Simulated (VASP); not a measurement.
# LiHf16Si16O64 (a cell with a defect) in VASP: single point with PBE

Aim: the single point of LiHf16Si16O64 (a cell with a defect) with PBE.

Program: VASP 6.6.1. These are calculated values, not measurements. Logs are shortened: lines on timing, memory, paths and dates and some standing lists are left out, and cuts for length are marked.

## Step 1: The cell of the first run

The cell holds a defect, 97 atoms: a = 11.159 Å, b = 11.159 Å, c = 11.159 Å, α = 106.89°, β = 106.89°, γ = 114.77°.

## Step 2: Single point, PBE

File INCAR:

```
SYSTEM = LiHf16Si16O64
  PREC = Accurate
  ENCUT = 520
  EDIFF = 1E-6
  ISMEAR = -1
  SIGMA = 0.01
  LREAL = Auto
  LASPH = .True.
  NELM = 100
  ALGO = Normal
  ISIF = 2
  LWAVE = .False.
  LCHARG = .True.
  GGA = PE
  LELF = .True.
  LVHAR = .True.
  NELECT = 610.0
  NBANDS = 360
```

File KPOINTS:

```
regular mesh
0
Gamma
  1 1 1
  0 0 0
```

File POSCAR:

```
LiHf16Si16O64
1.0
   -6.6465279200      6.6465279200      6.0147349600
    6.6465279200     -6.6465279200      6.0147349600
    6.6465279200      6.6465279200     -6.0147349600
Hf Si O Li
16 16 64 1
Direct
   -0.0016706233     -0.0029202231     -0.0020746923
    0.3739203706      0.1232006685      0.2492022181
    0.0001667393      0.0002479095      0.5000285171
    0.3754404732      0.1272278696      0.7509519346
   -0.0009563200      0.4992625973     -0.0005542744
    0.3750250709      0.6240022843      0.2477967474
   -0.0016461149      0.5002651146      0.5007033808
    0.3778299309      0.6286921887      0.7628578501
    0.5005948589      0.0010896977      0.0004120949
    0.8735862419      0.1226115134      0.2494631061
    0.5014519099      0.0016833029      0.5006767503
    0.8743843519      0.1240577814      0.7496311698
    0.5004470370      0.4986837104      0.0013918545
    0.8747663331      0.6250230807      0.2494799570
    0.5087359440      0.4955883275      0.4988037423
    0.8773021010      0.6256042190      0.7514610726
    0.1210577211      0.3685594272      0.2410261447
    0.2491188088      0.2490208629     -0.0001552690
    0.1240531622      0.3746041295      0.7499839104
    0.2493779262      0.2518088195      0.4995047098
    0.1250115482      0.8747751932      0.2503015138
    0.2496821705      0.7513976587      0.0027463963
    0.1254195562      0.8752733987      0.7497892975
    0.2470680413      0.7557558165      0.5021926546
    0.6259329706      0.3728855870      0.2479698453
    0.7501070422      0.2495174050     -0.0000666513
    0.6261059963      0.3751084800      0.7513858454
    0.7503979960      0.2495337794      0.4992876040
    0.6243397290      0.8747553625      0.2505644330
    0.7508788759      0.7491792667      0.0006969804
    0.6222944728      0.8724845751      0.7472633170
    0.7499875563      0.7497036486      0.4991601690
    0.0668115586      0.1582465165      0.4054577115
    0.0469521437      0.3845493865      0.3475334081
    0.0282695383      0.1875289309      0.1527943630
    0.2511268783      0.1597185509      0.0930061541
    0.3439684521      0.2495672087      0.4111992807
    0.3058177255      0.4576318023      0.3350447823
    0.1231428197      0.4625760587      0.1535054862
    0.3405520585      0.4321649288      0.0914803198
    0.0664520915      0.1581741165      0.9074363446
    0.0340985943      0.3762810131      0.8422797688
    0.0338057390      0.1923771785      0.6572599337
    0.2529790823      0.1650251901      0.5949577054
    0.3405689955      0.2481892587      0.9085470749
    0.3075220419      0.4654390796      0.8430225627
    0.1248637129      0.4681241381      0.6604525028
    0.3339608584      0.4358911456      0.5847386104
    0.0655328840      0.6617252190      0.4102740608
    0.0354416409      0.8773668637      0.3430685205
    0.0340746259      0.6920363546      0.1582478871
    0.2516647005      0.6607279788      0.0941025912
    0.3375888040      0.7397532923      0.4121086277
    0.3076704216      0.9630793889      0.3411919768
    0.1235859441      0.9658567609      0.1586823245
    0.3400528090      0.9334928799      0.0925987233
    0.0677112788      0.6597629556      0.9086446446
    0.0349577233      0.8761085568      0.8420753764
    0.0339107151      0.6921291943      0.6580793089
    0.2520191459      0.6666843716      0.5978838948
    0.3413397234      0.7498745303      0.9117155713
    0.3078834772      0.9645710820      0.8410929086
    0.1238556978      0.9661171865      0.6579663175
    0.3398645004      0.9367824774      0.5904415128
    0.5677020345      0.1585235833      0.4068649124
    0.5364263494      0.3744085993      0.3411508275
    0.5336916520      0.1907907378      0.1562457139
    0.7526969555      0.1612203157      0.0942932923
    0.8428350195      0.2500664270      0.4083386142
    0.8079572896      0.4635546139      0.3406225066
    0.6234692618      0.4645269520      0.1576396748
    0.8407920401      0.4322571581      0.0917341366
    0.5674053652      0.1584381522      0.9074264146
    0.5354774031      0.3769591492      0.8432097281
    0.5354396830      0.1933676978      0.6578132301
    0.7514583963      0.1588450728      0.5912568257
    0.8402788420      0.2469217467      0.9077690747
    0.8083427064      0.4655150636      0.8420680041
    0.6242487829      0.4667631735      0.6600765923
    0.8397366977      0.4322187375      0.5914416591
    0.5669392513      0.6561967565      0.4064584596
    0.5328574938      0.8742212896      0.3424682823
    0.5338108374      0.6920702343      0.1572220131
    0.7511508604      0.6587719511      0.0925271070
    0.8406040572      0.7480209811      0.4075266113
    0.8069975140      0.9654448286      0.3423076721
    0.6229225579      0.9657606574      0.1588740787
    0.8390398058      0.9309197328      0.0917705466
    0.5679175969      0.6575179126      0.9071835810
    0.5362172495      0.8747160909      0.8440849219
    0.5234539888      0.6884006366      0.6477614405
    0.7521775371      0.6588603184      0.5917884567
    0.8408604214      0.7473382836      0.9082251023
    0.8045294472      0.9592752803      0.8376581829
    0.6218110760      0.9660461455      0.6582578231
    0.8394968298      0.9319311063      0.5911453389
    0.3068408517      0.5621103729      0.4942785225
```

Potentials or basis: VASP PAW PBE potentials, release 64 (Hf_pv, Si, O, Li_sv).

Run with:

```sh
cat potpaw_PBE.64/Hf_pv/POTCAR potpaw_PBE.64/Si/POTCAR potpaw_PBE.64/O/POTCAR potpaw_PBE.64/Li_sv/POTCAR > POTCAR
mpirun -np 1 vasp_gam > vasp.out
```

OUTCAR:

```text
SYSTEM = LiHf16Si16O64
   PREC = Accurate
   ENCUT = 520
   EDIFF = 1E-6
   ISMEAR = -1
   LREAL = Auto
   LASPH = .True.
   NELM = 100
   ISIF = 2
   GGA = PE
   NELECT = 610.0

 ion  position               nearest neighbor table
   1  0.998  0.997  0.998-  58 2.13  35 2.13  94 2.15  55 2.15  93 2.26  41 2.28  36 2.29  88 2.29
                            30 3.00  18 3.01  16 3.62  12 3.65   2 3.65  10 3.66
   2  0.374  0.123  0.249-  56 2.12  36 2.14  65 2.14  37 2.15  55 2.26  66 2.28  54 2.28  67 2.29
                            21 3.00  25 3.03  15 3.59  11 3.64   9 3.64   1 3.65
   3  0.000  0.000  0.500-  50 2.14  43 2.14  63 2.14  86 2.14  96 2.28  85 2.28  33 2.28  44 2.29
                            32 3.01  20 3.02  10 3.64   4 3.65  12 3.65  14 3.65
   4  0.375  0.127  0.751-  45 2.13  64 2.13  44 2.15  73 2.15  74 2.26  63 2.28  62 2.29  75 2.29
                            27 3.00  23 3.01  13 3.62   3 3.65   9 3.65  11 3.66
   5  0.999  0.499  0.999-  78 2.13  39 2.13  42 2.14  51 2.14  72 2.27  57 2.28  77 2.28  52 2.28
                            26 3.00  22 3.00  16 3.63  14 3.64  12 3.65   6 3.65
   6  0.375  0.624  0.248-  52 2.12  40 2.13  81 2.15  53 2.17  83 2.26  82 2.26  39 2.28  38 2.30
                            29 2.99  17 3.02  13 3.62   5 3.65  11 3.68  15 3.72
   7  0.998  0.500  0.501-  70 2.12  59 2.13  47 2.15  34 2.17  80 2.26  69 2.26  49 2.28  60 2.30
                            28 2.99  24 3.02  16 3.62  14 3.65  10 3.68   8 3.72
   8  0.378  0.629  0.763-  61 2.07  89 2.08  48 2.21  46 2.21  60 2.23  90 2.25  47 2.28  91 2.35
                            97 2.64  19 2.98  31 3.03  13 3.59   9 3.59   7 3.72  15 3.85
   9  0.501  0.001  0.000-  67 2.12  62 2.14  87 2.14  90 2.15  73 2.26  61 2.28  68 2.28  56 2.29
                            26 3.00  22 3.03   8 3.59  10 3.64   2 3.64   4 3.65
  10  0.874  0.123  0.249-  33 2.13  88 2.13  68 2.14  69 2.14  86 2.26  87 2.27  35 2.27  34 2.38
                            29 3.00  17 3.02   3 3.64   9 3.64   1 3.66   7 3.68
  11  0.501  0.002  0.501-  95 2.13  75 2.13  54 2.14  82 2.14  76 2.26  65 2.27  64 2.27  53 2.38
                            28 3.00  24 3.02  12 3.64   2 3.64   4 3.66   6 3.68
  12  0.874  0.124  0.750-  77 2.14  96 2.14  41 2.14  76 2.14  43 2.28  42 2.28  95 2.28  94 2.29
                            19 3.01  31 3.02  11 3.64   1 3.65   3 3.65   5 3.65
  13  0.500  0.499  0.001-  71 2.12  74 2.14  83 2.14  46 2.15  40 2.26  45 2.27  84 2.27  89 2.29
                            18 3.00  30 3.02   8 3.59   4 3.62   6 3.62  14 3.63
  14  0.875  0.625  0.249-  84 2.13  49 2.13  85 2.14  72 2.14  51 2.27  71 2.28  50 2.28  70 2.28
                            21 3.00  25 3.00  13 3.63   5 3.64   3 3.65   7 3.65
  15  0.509  0.496  0.499-  66 2.07  79 2.08  91 2.21  92 2.21  38 2.23  37 2.24  81 2.28  48 2.35
                            97 2.64  32 2.98  20 3.03  16 3.59   2 3.59   6 3.72   8 3.85
  16  0.877  0.626  0.751-  57 2.12  93 2.14  80 2.14  92 2.15  59 2.26  58 2.27  78 2.27  79 2.29
                            23 3.00  27 3.02  15 3.59   1 3.62   7 3.62   5 3.63
  17  0.121  0.369  0.241-  35 1.62  39 1.63  34 1.64  38 1.66  97 2.50  10 3.02   6 3.02
  18  0.249  0.249  1.000-  36 1.64  41 1.64  45 1.64  40 1.64  13 3.00   1 3.01
  19  0.124  0.375  0.750-  42 1.64  43 1.64  47 1.64  46 1.65   8 2.98  12 3.01
  20  0.249  0.252  0.500-  33 1.64  44 1.64  37 1.64  48 1.65   3 3.02  15 3.03
  21  0.125  0.875  0.250-  50 1.64  55 1.64  51 1.64  54 1.64   2 3.00  14 3.00
  22  0.250  0.751  0.003-  56 1.63  52 1.63  57 1.63  61 1.64   5 3.00   9 3.03
  23  0.125  0.875  0.750-  62 1.64  63 1.64  58 1.64  59 1.64  16 3.00   4 3.01
  24  0.247  0.756  0.502-  64 1.62  49 1.63  53 1.64  60 1.66  97 2.50  11 3.02   7 3.02
  25  0.626  0.373  0.248-  67 1.63  70 1.63  71 1.63  66 1.64  14 3.00   2 3.03
  26  0.750  0.250  1.000-  77 1.64  73 1.64  72 1.64  68 1.64   9 3.00   5 3.00
  27  0.626  0.375  0.751-  75 1.63  78 1.63  74 1.64  79 1.64   4 3.00  16 3.02
  28  0.750  0.250  0.499-  76 1.64  65 1.64  80 1.64  69 1.64   7 2.99  11 3.00
  29  0.624  0.875  0.251-  86 1.64  87 1.64  83 1.64  82 1.64   6 2.99  10 3.00
  30  0.751  0.749  0.001-  88 1.63  84 1.63  93 1.64  89 1.64   1 3.00  13 3.02
  31  0.622  0.872  0.747-  95 1.64  94 1.64  90 1.64  91 1.65  12 3.02   8 3.03
  32  0.750  0.750  0.499-  85 1.64  96 1.64  81 1.64  92 1.65  15 2.98   3 3.01
  33  0.067  0.158  0.405-  20 1.64  10 2.13   3 2.28
  34  0.047  0.385  0.348-  17 1.64   7 2.17  10 2.38
  35  0.028  0.188  0.153-  17 1.62   1 2.13  10 2.27
  36  0.251  0.160  0.093-  18 1.64   2 2.14   1 2.29
  37  0.344  0.250  0.411-  20 1.64   2 2.15  15 2.24
  38  0.306  0.458  0.335-  17 1.66  97 1.81  15 2.23   6 2.30
[... 369 lines left out ...]
   ISYM   =      2    0-nonsym 1-usesym 2-fastsym
   POTIM  = 0.5000    time-step for ionic-motion
   TEBEG  =    0.0;   TEEND  =   0.0 temperature during run
   PSTRESS=    0.0 pullay stress
   NELECT =     610.0000    total number of electrons
   NUPDOWN=      -1.0000    fix difference up-down
   EMIN   =  10.00;   EMAX   =-10.00  energy-range for DOS
   EFERMI =   0.00;   METHOD = LEGACY
   ISMEAR =    -1;   SIGMA  =   0.01  broadening in eV -4-tet -1-fermi 0-gaus
   EFERMI_NEDOS =   21; number of points for ismear=-14 and -15
   IALGO  =     38    algorithm
   IMIX   =      4    mixing-type and parameters
     AMIX     =   0.40;   BMIX     =  1.00
     AMIX_MAG =   1.60;   BMIX_MAG =  1.00
  volume/ion in A,a.u.               =      10.96        73.94
  Fermi-wavevector in a.u.,A,eV,Ry     =   1.360492  2.570957 25.183555  1.850939
  Thomas-Fermi vector in A             =   2.487150
   LORBIT       =      0    0 simple, 1 ext, 2 COOP (PROOUT), +10 PAW based schemes
   GGA     = PE    functional components
   LHFCALC =     F    Hartree Fock is set to
   AEXX    =    0.0000 exact exchange contribution
   IVDW    =     0    specifies the selected vdW correction
   LEPSILON=     F    determine dielectric tensor
   LRPA    =     F    only Hartree local field effects (RPA)
 non-spin polarized calculation
  energy-cutoff  :      520.00
  volume of cell :     1062.84
 maximum number of plane-waves:     14334
 NGX is ok and might be reduce to    84
   NGX = 41   NGY = 41   NGZ = 41

 number of electron     610.0000043 magnetization

 Free energy of the ion-electron system (eV)
  ---------------------------------------------------
  ext. energy  EPLUGINS =         0.00000000
  ---------------------------------------------------
  free energy    TOTEN  =      -877.32222545 eV

  energy without entropy =     -877.32222545  energy(sigma->0) =     -877.32222545

 E-fermi :   3.4423     XC(G=0): -10.9518

 val. band max:        3.1053561553   @ k =   0.0000   0.0000   0.0000
 cond. band min:       8.2645058365   @ k =   0.0000   0.0000   0.0000
 fundamental gap:      5.1591496813
 Fermi energy:         3.4423042356

 k-point     1 :       0.0000    0.0000    0.0000
  band No.  band energies     occupation
      1     -39.9451      2.00000
      2     -26.4897      2.00000
      3     -26.4631      2.00000
      4     -26.4289      2.00000
      5     -26.4091      2.00000
      6     -26.3971      2.00000
[... 309 lines left out ...]
    316       8.7456      0.00000
    317       8.7868      0.00000
 [bands above 317 left out]

------------------------ aborting loop because EDIFF is reached ----------------------------------------

  FORCE on cell =-STRESS in cart. coord.  units (eV):
  Direction    XX          YY          ZZ          XY          YZ          ZX
  --------------------------------------------------------------------------------------
  -------------------------------------------------------------------------------------
  Total      -13.2818502    -16.6279074    -15.8350900      0.0033255     -0.0007964     -0.2422563
  in kB      -20.0217948    -25.0658263    -23.8706897      0.0050130     -0.0012006     -0.3651906
  external PRESSURE =     -22.9861036 kB  Pullay stress =       0.0000000 kB

 VOLUME and BASIS-vectors are now :
 -----------------------------------------------------------------------------
  energy-cutoff  :      520.00
  volume of cell :     1062.84
      direct lattice vectors                 reciprocal lattice vectors
    -6.646527920  6.646527920  6.014734960     0.000000000  0.075227247  0.083129182
     6.646527920 -6.646527920  6.014734960     0.075227247  0.000000000  0.083129182
     6.646527920  6.646527920 -6.014734960     0.075227247  0.075227247  0.000000000

 POSITION                                       TOTAL-FORCE (eV/Angst)
 -----------------------------------------------------------------------------------
      6.62443      6.64104      5.99960         0.001027     -0.003473     -0.002510
     -0.01009      3.32275      1.49117        -0.014527      0.002380     -0.001445
      3.32399      3.32291     -3.00505         0.000565     -0.001089     -0.003443
      3.34147      6.64097     -1.49336        -0.003148     -0.005266      0.002465
      3.32103      9.96465      3.00051        -0.002689     -0.005380      0.000080
      3.30182     -0.00785      4.51845        -0.030905     -0.010999      0.019199
[... 89 lines left out ...]
      4.54343      3.31470      7.09909         0.125093      0.002015      0.129053
      4.98189      1.58858      2.25356         0.016542      0.017330     -0.003742
 -----------------------------------------------------------------------------------
    total drift:                                0.005108     -0.009849      0.011854

  FREE ENERGIE OF THE ION-ELECTRON SYSTEM (eV)
  ---------------------------------------------------
  free  energy   TOTEN  =      -877.3222254501 eV

  energy  without entropy=     -877.3222254501  energy(sigma->0) =     -877.32222545
```

Wall time 11 min (1 thread of Intel Xeon 8481C, shared host); peak memory 1.3 GiB.

Results:

```
Free energy   : -877.3222 eV
Largest force : 0.201 eV/Å
```

Forces in eV/Å, atoms in the order of the input:
```
Hf   0.001 -0.003 -0.003
Hf  -0.015  0.002 -0.001
Hf   0.001 -0.001 -0.003
Hf  -0.003 -0.005  0.002
Hf  -0.003 -0.005  0.000
Hf  -0.031 -0.011  0.019
Hf   0.031 -0.005 -0.008
Hf   0.048  0.035 -0.012
Hf   0.012  0.001 -0.001
Hf  -0.019  0.002 -0.019
Hf   0.019  0.002  0.016
Hf  -0.003 -0.002  0.004
Hf  -0.005  0.008 -0.003
Hf   0.003 -0.003  0.003
Hf  -0.048  0.048  0.022
Hf   0.006  0.010  0.006
Si  -0.016 -0.002  0.009
Si   0.005 -0.004  0.000
Si  -0.002  0.001  0.002
Si   0.003  0.002  0.003
Si  -0.001  0.001  0.000
Si   0.005  0.006  0.000
Si  -0.006 -0.004 -0.007
Si   0.016  0.004 -0.020
Si  -0.003  0.004 -0.002
Si  -0.001  0.002 -0.002
Si   0.003 -0.002  0.003
Si  -0.004  0.000  0.005
Si   0.004 -0.002 -0.001
Si  -0.005  0.003  0.000
Si  -0.001  0.001 -0.001
Si   0.002  0.002  0.004
O   -0.001 -0.128 -0.132
O    0.119 -0.003 -0.115
O   -0.131  0.004 -0.145
O   -0.004  0.129 -0.130
O   -0.114 -0.005  0.137
O   -0.031  0.081  0.121
O    0.005 -0.126  0.129
O    0.128  0.004  0.128
O   -0.001 -0.125 -0.134
O    0.132  0.000 -0.130
O   -0.127  0.003 -0.127
O   -0.003  0.128 -0.133
O   -0.122  0.002  0.133
O    0.002  0.110  0.144
O    0.002 -0.125  0.129
O    0.107  0.015  0.098
O   -0.006 -0.131 -0.133
O    0.128 -0.002 -0.126
O   -0.124  0.000 -0.135
O   -0.008  0.132 -0.127
O   -0.122 -0.005  0.117
O    0.004  0.123  0.133
O   -0.003 -0.122  0.134
O    0.130 -0.002  0.132
O    0.000 -0.135 -0.132
O    0.127  0.001 -0.134
O   -0.128  0.003 -0.130
O    0.017  0.078 -0.120
O   -0.147  0.007  0.131
O    0.003  0.130  0.126
O    0.001 -0.126  0.129
O    0.132  0.004  0.147
O   -0.002 -0.121 -0.133
O    0.151  0.005 -0.133
O   -0.133 -0.003 -0.126
O   -0.005  0.120 -0.135
O   -0.114  0.002  0.130
O    0.007  0.134  0.124
O    0.001 -0.136  0.129
O    0.123  0.001  0.135
O    0.002 -0.118 -0.134
O    0.124  0.000 -0.133
O   -0.134 -0.001 -0.132
O   -0.002  0.126 -0.136
O   -0.124  0.000  0.129
O    0.002  0.131  0.133
O   -0.009 -0.145  0.131
O    0.118 -0.001  0.137
O   -0.002 -0.127 -0.131
O    0.114  0.002 -0.129
O   -0.121  0.002 -0.136
O    0.000  0.130 -0.134
O   -0.128 -0.001  0.131
O    0.001  0.127  0.135
O    0.000 -0.123  0.135
O    0.134 -0.002  0.134
O    0.008 -0.144 -0.130
O    0.113 -0.002 -0.138
O   -0.106  0.013 -0.095
O   -0.003  0.107 -0.146
O   -0.120 -0.001  0.133
O    0.004  0.133  0.133
O   -0.002 -0.130  0.130
O    0.125  0.002  0.129
Li   0.017  0.017 -0.004
```

Levels at points of the mesh, in eV from the Fermi level:
```tsv
k point	band 301	band 302	band 303	band 304	band 305	band 306	band 307	band 308	band 309	band 310
(0.00, 0.00, 0.00)	-0.55	-0.55	-0.54	-0.54	-0.34	4.82	4.89	4.94	4.96	5.13
```

Caveat: the k points lie up to 0.70 Å⁻¹ apart; the cell carries a net charge on a neutralising background, which shifts energy and pressure; the cell is charged against a uniform background, so pressure and absolute levels hang on convention; the cutoff is under 1.25 times the usual one of these potentials, so pressure, stress and relaxed cells hold a basis-set (Pulay) error; spin-orbit coupling is left out, which moves the levels of the heavy elements.
